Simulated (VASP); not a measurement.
# A VASP study of BN (LDA): structure first, properties next, part 2 of 7

What structure and properties does LDA give BN, and how near are they to the measured ones? The start is a cell from a database of measured crystal structures.

VASP 6.6.1; LDA; plane waves and PAW (B, N).

So far, gap on the k-mesh (eV): step 2 (relaxing cell and atoms (LDA)) 4.23. The relaxed cell has a = 2.491, c = 6.466 Å (conventional setting).

The database entry behind the starting cell differs from later determinations by our own check (about 0.3 % short, minor phase), so it need not match the best structure at ambient conditions.

### 3. Second relaxation

The basis stayed that of the start cell while the cell moved. A rerun from the cell reached resets it; the error of the finite cutoff stays.

The input, INCAR:

```
SYSTEM = BN
PREC = Accurate
ENCUT = 520
EDIFF = 1E-06
NELM = 100
ISMEAR = 0
SIGMA = 0.05
LREAL = .FALSE.
ALGO = Normal
GGA = CA
NBANDS = 14
LORBIT = 11
LWAVE = .FALSE.
LCHARG = .FALSE.
KPAR = 4
IBRION = 2
NSW = 60
ISIF = 3
EDIFFG = -0.01
```

The input, POSCAR:

```
BN
1.0
    2.4905852083      0.0000000000      0.0000000000
   -1.2452926041      2.1569100607      0.0000000000
    0.0000000000      0.0000000000      6.4663671138
B N
2 2
Direct
    0.3333333333      0.6666666667      0.2500000000
    0.6666666667      0.3333333333      0.7500000000
    0.3333333333      0.6666666667      0.7500000000
    0.6666666667      0.3333333333      0.2500000000
```

The input, KPOINTS:

```
Automatic mesh
0
Gamma
9 9 3
0 0 0
```

Potentials, in the order of the species: B and N (LDA family, release 64).

Launch:

```sh
$ mpirun -np 4 vasp_std
```

Output:

```text
[... set-up lines as in an earlier step ...]
 entering main loop
       N       E                     dE             d eps       ncg     rms          rms(c)
DAV:   1     0.504744195187E+02    0.50474E+02   -0.84602E+03   680   0.106E+03
DAV:   2    -0.391710517215E+02   -0.89645E+02   -0.82855E+02   922   0.234E+02
DAV:   3    -0.426003269112E+02   -0.34293E+01   -0.34100E+01   882   0.455E+01
DAV:   4    -0.426250420319E+02   -0.24715E-01   -0.24696E-01   780   0.438E+00
DAV:   5    -0.426253184245E+02   -0.27639E-03   -0.27633E-03   876   0.435E-01    0.111E+01
DAV:   6    -0.390665558268E+02    0.35588E+01   -0.70373E+00   762   0.207E+01    0.488E+00
DAV:   7    -0.387011093882E+02    0.36545E+00   -0.49079E-01   840   0.530E+00    0.298E+00
DAV:   8    -0.385850142246E+02    0.11610E+00   -0.30631E-01   828   0.391E+00    0.430E-01
DAV:   9    -0.385806387879E+02    0.43754E-02   -0.16299E-02   768   0.990E-01    0.180E-01
DAV:  10    -0.385806045905E+02    0.34197E-04   -0.67220E-04   822   0.214E-01    0.246E-02
DAV:  11    -0.385806166214E+02   -0.12031E-04   -0.31413E-05   810   0.484E-02    0.179E-02
DAV:  12    -0.385806161693E+02    0.45206E-06   -0.66977E-06   774   0.201E-02
   1 F= -.38580616E+02 E0= -.38580616E+02  d E =-.385806E+02
 curvature:   0.00 expect dE= 0.000E+00 dE for cont linesearch  0.000E+00
 trial: gam= 0.00000 g(F)=  0.263E-47 g(S)=  0.394E-05 ort = 0.000E+00 (trialstep = 0.100E+01)
 search vector abs. value=  0.394E-05
 reached required accuracy - stopping structural energy minimisation
```

Elapsed: 2.2 s, on 4 MPI ranks of Intel Xeon 6975P-C (Granite Rapids), shared host; peak memory 0.48 GiB; 5.6 s of CPU time.

From OUTCAR (step 3):

```text
  LATTYP: Found a hexagonal cell.
 ALAT       =     2.4905852083
 C/A-ratio  =     2.5963243868

 Found     24 irreducible k-points:

   dimension x,y,z NGX =    20 NGY =   20 NGZ =   48
   dimension x,y,z NGXF=    40 NGYF=   40 NGZF=   96

   ENCUT  =  520.0 eV  38.22 Ry    6.18 a.u.   4.63  4.63 12.02*2*pi/ulx,y,z

   NELECT =      16.0000    total number of electrons

 E-fermi :   2.6642

 k-point     1 :       0.0000    0.0000    0.0000
  band No.  band energies     occupation
    ...
      4      -1.5987      2.00000
      5       1.1164      2.00000
      6       1.1164      2.00000
      7       1.1643      2.00000
      8       1.1643      2.00000
      9       7.5665      0.00000
     10      12.8623      0.00000
     11      13.9909      0.00000
     12      13.9909      0.00000
     13      14.1456      0.00000
    ...

 k-point     2 :       0.1111   -0.0000    0.0000
  band No.  band energies     occupation
    ...
      4      -1.2987      2.00000
      5       0.1668      2.00000
      6       0.2126      2.00000
      7       0.6621      2.00000
      8       0.7185      2.00000
      9       7.9881      0.00000
     10      12.6638      0.00000
     11      13.7492      0.00000
     12      14.0539      0.00000
     13      14.5967      0.00000
    ...

  Total        0.0077606      0.0077606     -0.0143544      0.0000000      0.0000000      0.0000000
  in kB        0.3579436      0.3579436     -0.6620653      0.0000000      0.0000000      0.0000000
  external PRESSURE =       0.0179406 kB  Pullay stress =       0.0000000 kB

  energy-cutoff  :      520.00
  volume of cell :       34.74
      direct lattice vectors                 reciprocal lattice vectors
     2.490585208  0.000000000  0.000000000     0.401512061  0.231813096  0.000000000
    -1.245292604  2.156910061  0.000000000     0.000000000  0.463626193  0.000000000
     0.000000000  0.000000000  6.466367114     0.000000000  0.000000000  0.154646339

 POSITION                                       TOTAL-FORCE (eV/Angst)
 -----------------------------------------------------------------------------------
     -0.00000      1.43794      1.61659        -0.000000      0.000000      0.000000
      1.24529      0.71897      4.84978         0.000000      0.000000      0.000000
     -0.00000      1.43794      4.84978         0.000000     -0.000000      0.000000
      1.24529      0.71897      1.61659        -0.000000      0.000000      0.000000
 -----------------------------------------------------------------------------------
    total drift:                               -0.000000      0.000000      0.000000

  FREE ENERGIE OF THE ION-ELECTRON SYSTEM (eV)
  ---------------------------------------------------
  free  energy   TOTEN  =       -38.5806161693 eV

  energy  without entropy=      -38.5806161693  energy(sigma->0) =      -38.58061617

 total charge
# of ion       s       p       d       tot
------------------------------------------
    1        0.747   1.459   0.000   2.206
    2        0.747   1.459   0.000   2.206
    3        1.216   2.781   0.000   3.997
    4        1.216   2.781   0.000   3.997
--------------------------------------------------
tot          3.927   8.479   0.000  12.407

[... 5 parts as in an earlier step ...]

[... 6 further parts left out ...]
```

CONTCAR:

```
BN
   1.00000000000000
     2.4905852083000002    0.0000000000000000    0.0000000000000000
    -1.2452926041000001    2.1569100607000000    0.0000000000000000
     0.0000000000000000    0.0000000000000000    6.4663671137999996
  B               N
     2     2
Direct
     0.3333333332999970    0.6666666667000030    0.2500000000000000
     0.6666666667000030    0.3333333332999970    0.7500000000000000
     0.3333333332999970    0.6666666667000030    0.7500000000000000
     0.6666666667000030    0.3333333332999970    0.2500000000000000
```

Little changed from the start: no atom moved by 0.005 Å and no cell edge by 0.1 %.

This step gave:

```
pressure                        : 0.001794 GPa
SCF cycles over all ionic steps : 12
gap on the k-mesh               : 4.233 eV
```

It ends with forces that vanish by symmetry and a pressure of 0.00 GPa. The volume moved by under 0.01 %: the run met its threshold at the first step.

### 4. Density, ELF and potential (LDA)

A single point on the relaxed cell gives a clean self-consistent state, with density, ELF and potential written out.

INCAR: that of step 3 with these lines changed.

```diff
@@ -13,7 +13,5 @@
 LWAVE = .FALSE.
-LCHARG = .FALSE.
-KPAR = 4
-IBRION = 2
-NSW = 60
-ISIF = 3
-EDIFFG = -0.01
+LCHARG = .TRUE.
+ISIF = 2
+LELF = .TRUE.
+LVHAR = .TRUE.
```

POSCAR is that of step 3.

KPOINTS is that of step 3.

Launch:

```sh
$ mpirun -np 4 vasp_std
```

Output:

```text
[banner, memory and clock lines left out]
running    4 mpi-ranks, on    1 nodes
 distrk:  each k-point on    4 cores,    1 groups
 distr:  one band on    1 cores,    4 groups

 POSCAR found type information on POSCAR B N
 POSCAR found :  2 types and       4 ions
 LDA part: xc-table for (Slater(with rela. corr.)+CA(PZ))
 , standard interpolation
|                                                                             |
|           W    W    AA    RRRRR   N    N  II  N    N   GGGG   !!!           |
|           W    W   A  A   R    R  NN   N  II  NN   N  G    G  !!!           |
|           W    W  A    A  R    R  N N  N  II  N N  N  G       !!!           |
|           W WW W  AAAAAA  RRRRR   N  N N  II  N  N N  G  GGG   !            |
|           WW  WW  A    A  R   R   N   NN  II  N   NN  G    G                |
|           W    W  A    A  R    R  N    N  II  N    N   GGGG   !!!           |
|                                                                             |
|     The number of bands has been changed from the values supplied in        |
|     The orbitals not found in the WAVECAR file will be initialized with     |
|     random numbers, which is usually adequate. For correlated               |
|     calculations, however, you should redo the groundstate calculation.     |
|     I found NBANDS = 14. Now, NBANDS = 16.                                  |
|                                                                             |

 POSCAR, INCAR and KPOINTS ok, starting setup
 FFT: planning ... GRIDC
 FFT: planning ... GRID_SOFT
 FFT: planning ... GRID
 WAVECAR not read
 entering main loop
       N       E                     dE             d eps       ncg     rms          rms(c)
DAV:   1     0.458939852816E+02    0.45894E+02   -0.81353E+03   768   0.932E+02
DAV:   2    -0.395552791789E+02   -0.85449E+02   -0.76823E+02  1056   0.212E+02
DAV:   3    -0.426099651921E+02   -0.30547E+01   -0.30394E+01  1000   0.392E+01
DAV:   4    -0.426251965220E+02   -0.15231E-01   -0.15229E-01   944   0.322E+00
DAV:   5    -0.426253210837E+02   -0.12456E-03   -0.12456E-03   960   0.272E-01    0.111E+01
DAV:   6    -0.390655868635E+02    0.35597E+01   -0.57516E+00   912   0.181E+01    0.484E+00
DAV:   7    -0.387011956124E+02    0.36439E+00   -0.47500E-01  1040   0.484E+00    0.301E+00
DAV:   8    -0.385861074284E+02    0.11509E+00   -0.27330E-01   968   0.352E+00    0.469E-01
DAV:   9    -0.385806317306E+02    0.54757E-02   -0.15905E-02   896   0.977E-01    0.186E-01
DAV:  10    -0.385806029173E+02    0.28813E-04   -0.64400E-04  1032   0.195E-01    0.247E-02
DAV:  11    -0.385806162638E+02   -0.13346E-04   -0.22757E-05   936   0.391E-02    0.179E-02
DAV:  12    -0.385806161831E+02    0.80638E-07   -0.53929E-06   904   0.167E-02
   1 F= -.38580616E+02 E0= -.38580616E+02  d E =-.120321E-10
```

It took 2.4 s on 4 MPI ranks; peak memory 0.42 GiB; 6.7 s of CPU time.

OUTCAR, selected parts (step 4):

```text
 Found     24 irreducible k-points:

   k-points           NKPTS =     24   k-points in BZ     NKDIM =     24   number of bands    NBANDS=     16

   NELECT =      16.0000    total number of electrons

 E-fermi :   2.6211

 k-point     1 :       0.0000    0.0000    0.0000
  band No.  band energies     occupation
    ...
      4      -1.5987      2.00000
      5       1.1165      2.00000
      6       1.1165      2.00000
      7       1.1643      2.00000
      8       1.1643      2.00000
      9       7.5665      0.00000
     10      12.8624      0.00000
     11      13.9908      0.00000
     12      13.9908      0.00000
     13      14.1456      0.00000
    ...

 k-point     2 :       0.1111   -0.0000    0.0000
  band No.  band energies     occupation
    ...
      4      -1.2987      2.00000
      5       0.1669      2.00000
      6       0.2126      2.00000
      7       0.6621      2.00000
      8       0.7186      2.00000
      9       7.9880      0.00000
     10      12.6638      0.00000
     11      13.7491      0.00000
     12      14.0539      0.00000
     13      14.5967      0.00000
    ...

  Total        0.0064593      0.0064593     -0.0164271      0.0000000      0.0000000     -0.0000000
  in kB        0.2979240      0.2979240     -0.7576658      0.0000000      0.0000000     -0.0000000
  external PRESSURE =      -0.0539393 kB  Pullay stress =       0.0000000 kB

 POSITION                                       TOTAL-FORCE (eV/Angst)
 -----------------------------------------------------------------------------------
     -0.00000      1.43794      1.61659         0.000000      0.000000      0.000000
      1.24529      0.71897      4.84978        -0.000000     -0.000000      0.000000
     -0.00000      1.43794      4.84978         0.000000     -0.000000      0.000000
      1.24529      0.71897      1.61659        -0.000000      0.000000      0.000000
 -----------------------------------------------------------------------------------
    total drift:                               -0.000000      0.000000      0.000000

  FREE ENERGIE OF THE ION-ELECTRON SYSTEM (eV)
  ---------------------------------------------------
  free  energy   TOTEN  =       -38.5806161831 eV

  energy  without entropy=      -38.5806161831  energy(sigma->0) =      -38.58061618

[... 9 parts as in an earlier step ...]

[... 5 further parts left out ...]
```

Numbers from this step:

| Quantity | Value |
| --- | --- |
| SCF cycles | 12 |
| bands | 16 |
| Fermi energy | 2.621 eV |
| pressure | -0.005394 GPa |

Valence electrons inside each PAW sphere by angular momentum. Sphere charges, by row:

```
atom  s (e)  p (e)  d (e)  tot (e)
  B1  0.747  1.459      0    2.206
  B2  0.747  1.459      0    2.206
  N3  1.216  2.781      0    3.997
  N4  1.216  2.781      0    3.997
```

Valence density in the ac plane at fractional y = 0.333, with atoms of B and N within 0.2 Å of it. It is the smooth field of the valence electrons, not physical close to the nuclei.

Ten even steps from '_' (0.0 e/Å³) to '@' (3.7 e/Å³), each cell a mean:
```
__________________________
__________________________
__________________________
..................__......
::::::::::::::..........::
::::::::::::::::......::::
::::::::::::::........::::
..........................
__________________________
__________________________
__________________________
__________________________
__________________________
__________________________
______________..........__
..________..::--====--::..
::........::==##%%%%##++--
::......::--**@@@@@@@@##==
::........--++%%@@@@%%**--
..______....::==++++==--::
____________....::::....__
__________________________
__________________________
__________________________
```
Columns run along a (2.5 Å), rows up along c (6.5 Å). Atoms in or near the plane, at fractional coordinates: B at (0.67, 0.75), N at (0.67, 0.25).

ELF in the ac plane at fractional y = 0.333, with atoms of B and N within 0.2 Å of it. It is the smooth field of the valence electrons, not physical close to the nuclei.

Values, 24 rows by 13 columns, each cell a mean:
```
0.07 0.07 0.08 0.07 0.07 0.07 0.06 0.06 0.06 0.06 0.06 0.06 0.06
0.23 0.24 0.25 0.25 0.24 0.22 0.20 0.18 0.17 0.16 0.17 0.19 0.21
0.45 0.46 0.45 0.46 0.46 0.44 0.40 0.33 0.27 0.25 0.30 0.37 0.43
0.64 0.62 0.60 0.61 0.63 0.63 0.55 0.37 0.21 0.18 0.29 0.49 0.62
0.73 0.69 0.66 0.67 0.72 0.72 0.61 0.33 0.10 0.06 0.20 0.52 0.71
0.77 0.72 0.67 0.69 0.75 0.76 0.62 0.29 0.04 0.01 0.13 0.53 0.75
0.75 0.70 0.66 0.68 0.73 0.74 0.61 0.31 0.07 0.04 0.17 0.53 0.73
0.68 0.65 0.62 0.63 0.67 0.66 0.57 0.36 0.17 0.14 0.26 0.51 0.66
0.50 0.50 0.49 0.50 0.50 0.49 0.44 0.36 0.27 0.26 0.31 0.41 0.48
0.30 0.31 0.32 0.31 0.31 0.29 0.26 0.23 0.21 0.20 0.22 0.25 0.27
0.10 0.11 0.11 0.11 0.10 0.10 0.09 0.08 0.08 0.08 0.08 0.08 0.09
0.03 0.02 0.02 0.02 0.03 0.03 0.03 0.04 0.04 0.04 0.04 0.03 0.03
0.06 0.04 0.03 0.04 0.05 0.08 0.11 0.15 0.17 0.18 0.16 0.13 0.09
0.24 0.14 0.11 0.12 0.20 0.32 0.43 0.51 0.55 0.55 0.52 0.46 0.36
0.46 0.29 0.20 0.24 0.40 0.58 0.68 0.72 0.74 0.75 0.73 0.69 0.61
0.62 0.41 0.27 0.34 0.56 0.73 0.79 0.79 0.78 0.77 0.78 0.79 0.75
0.74 0.51 0.31 0.41 0.68 0.82 0.81 0.70 0.50 0.46 0.63 0.79 0.82
0.77 0.53 0.32 0.43 0.72 0.83 0.80 0.56 0.22 0.15 0.44 0.76 0.83
0.75 0.52 0.32 0.42 0.69 0.82 0.81 0.65 0.40 0.35 0.57 0.78 0.83
0.66 0.44 0.29 0.37 0.60 0.76 0.80 0.78 0.74 0.73 0.77 0.80 0.78
0.52 0.33 0.23 0.28 0.46 0.63 0.72 0.76 0.77 0.77 0.76 0.73 0.67
0.29 0.18 0.13 0.15 0.25 0.39 0.50 0.58 0.61 0.61 0.59 0.53 0.43
0.09 0.06 0.05 0.05 0.08 0.13 0.19 0.24 0.27 0.28 0.25 0.21 0.15
0.03 0.02 0.02 0.02 0.03 0.03 0.04 0.05 0.06 0.06 0.05 0.04 0.03
```
Columns run along a (2.5 Å), rows up along c (6.5 Å). Atoms in or near the plane, at fractional coordinates: B at (0.67, 0.75), N at (0.67, 0.25).

Electrostatic potential energy in the ac plane at fractional y = 0.333, with atoms of B and N within 0.2 Å of it. With pseudopotentials it is smooth inside the atoms' cores, unlike the true potential.

Ten even steps from '_' (-44 eV) to '@' (6 eV), each cell a mean:
```
@@@@@@@@@@@@@@@@@@@@@@@@@@
@@@@@@@@@@@@@@@@@@@@@@@@@@
@@@@@@@@@@@@%%%%%%%%%%%%@@
%%@@@@@@%%%%##++==--==**%%
%%%%%%%%%%##==::====----**
##########**::--%%@@++::++
##%%######**----++++--::++
%%%%%%%%%%%%**==--::--++##
@@@@@@@@@@@@%%%%######%%@@
@@@@@@@@@@@@@@@@@@@@@@@@@@
@@@@@@@@@@@@@@@@@@@@@@@@@@
@@@@@@@@@@@@@@@@@@@@@@@@@@
@@@@@@@@@@@@@@@@@@@@@@@@@@
@@@@@@@@@@@@@@@@@@@@@@@@@@
@@@@@@@@@@@@@@@@@@%%@@@@@@
%%%%%%%%%%%%%%**====**%%%%
%%##########==________::##
####****##**..____..____++
############--________..**
%%%%%%%%%%%%##==::::--**%%
@@@@@@@@@@@@@@%%%%%%%%@@@@
@@@@@@@@@@@@@@@@@@@@@@@@@@
@@@@@@@@@@@@@@@@@@@@@@@@@@
@@@@@@@@@@@@@@@@@@@@@@@@@@
```
Columns run along a (2.5 Å; values clipped at the 3rd and 97th percentile), rows up along c (6.5 Å). Atoms in or near the plane, at fractional coordinates: B at (0.67, 0.75), N at (0.67, 0.25).

In this run the pressure is -0.01 GPa, small enough to go on.

[end of part 2 of 7]

[Lines on the potential files, build, host, timing and source positions are cut from VASP's logs without a mark.]

[Logs are printed without paths, hosts, clocks, repeated set-up lines and the standing remarks that a program may print on its own settings, such as how far it seeks lower states.]

[Hosts, paths, dates, database ids (printed as entryN), source tags and the programs' standing remarks are cut or masked in the printed files.]

[A measured line is paired with the nearest computed mode of its activity, which favours agreement.]

[In band tables of VASP the shares of atoms and orbitals are scaled to a sum of 1 inside the atoms' spheres.]
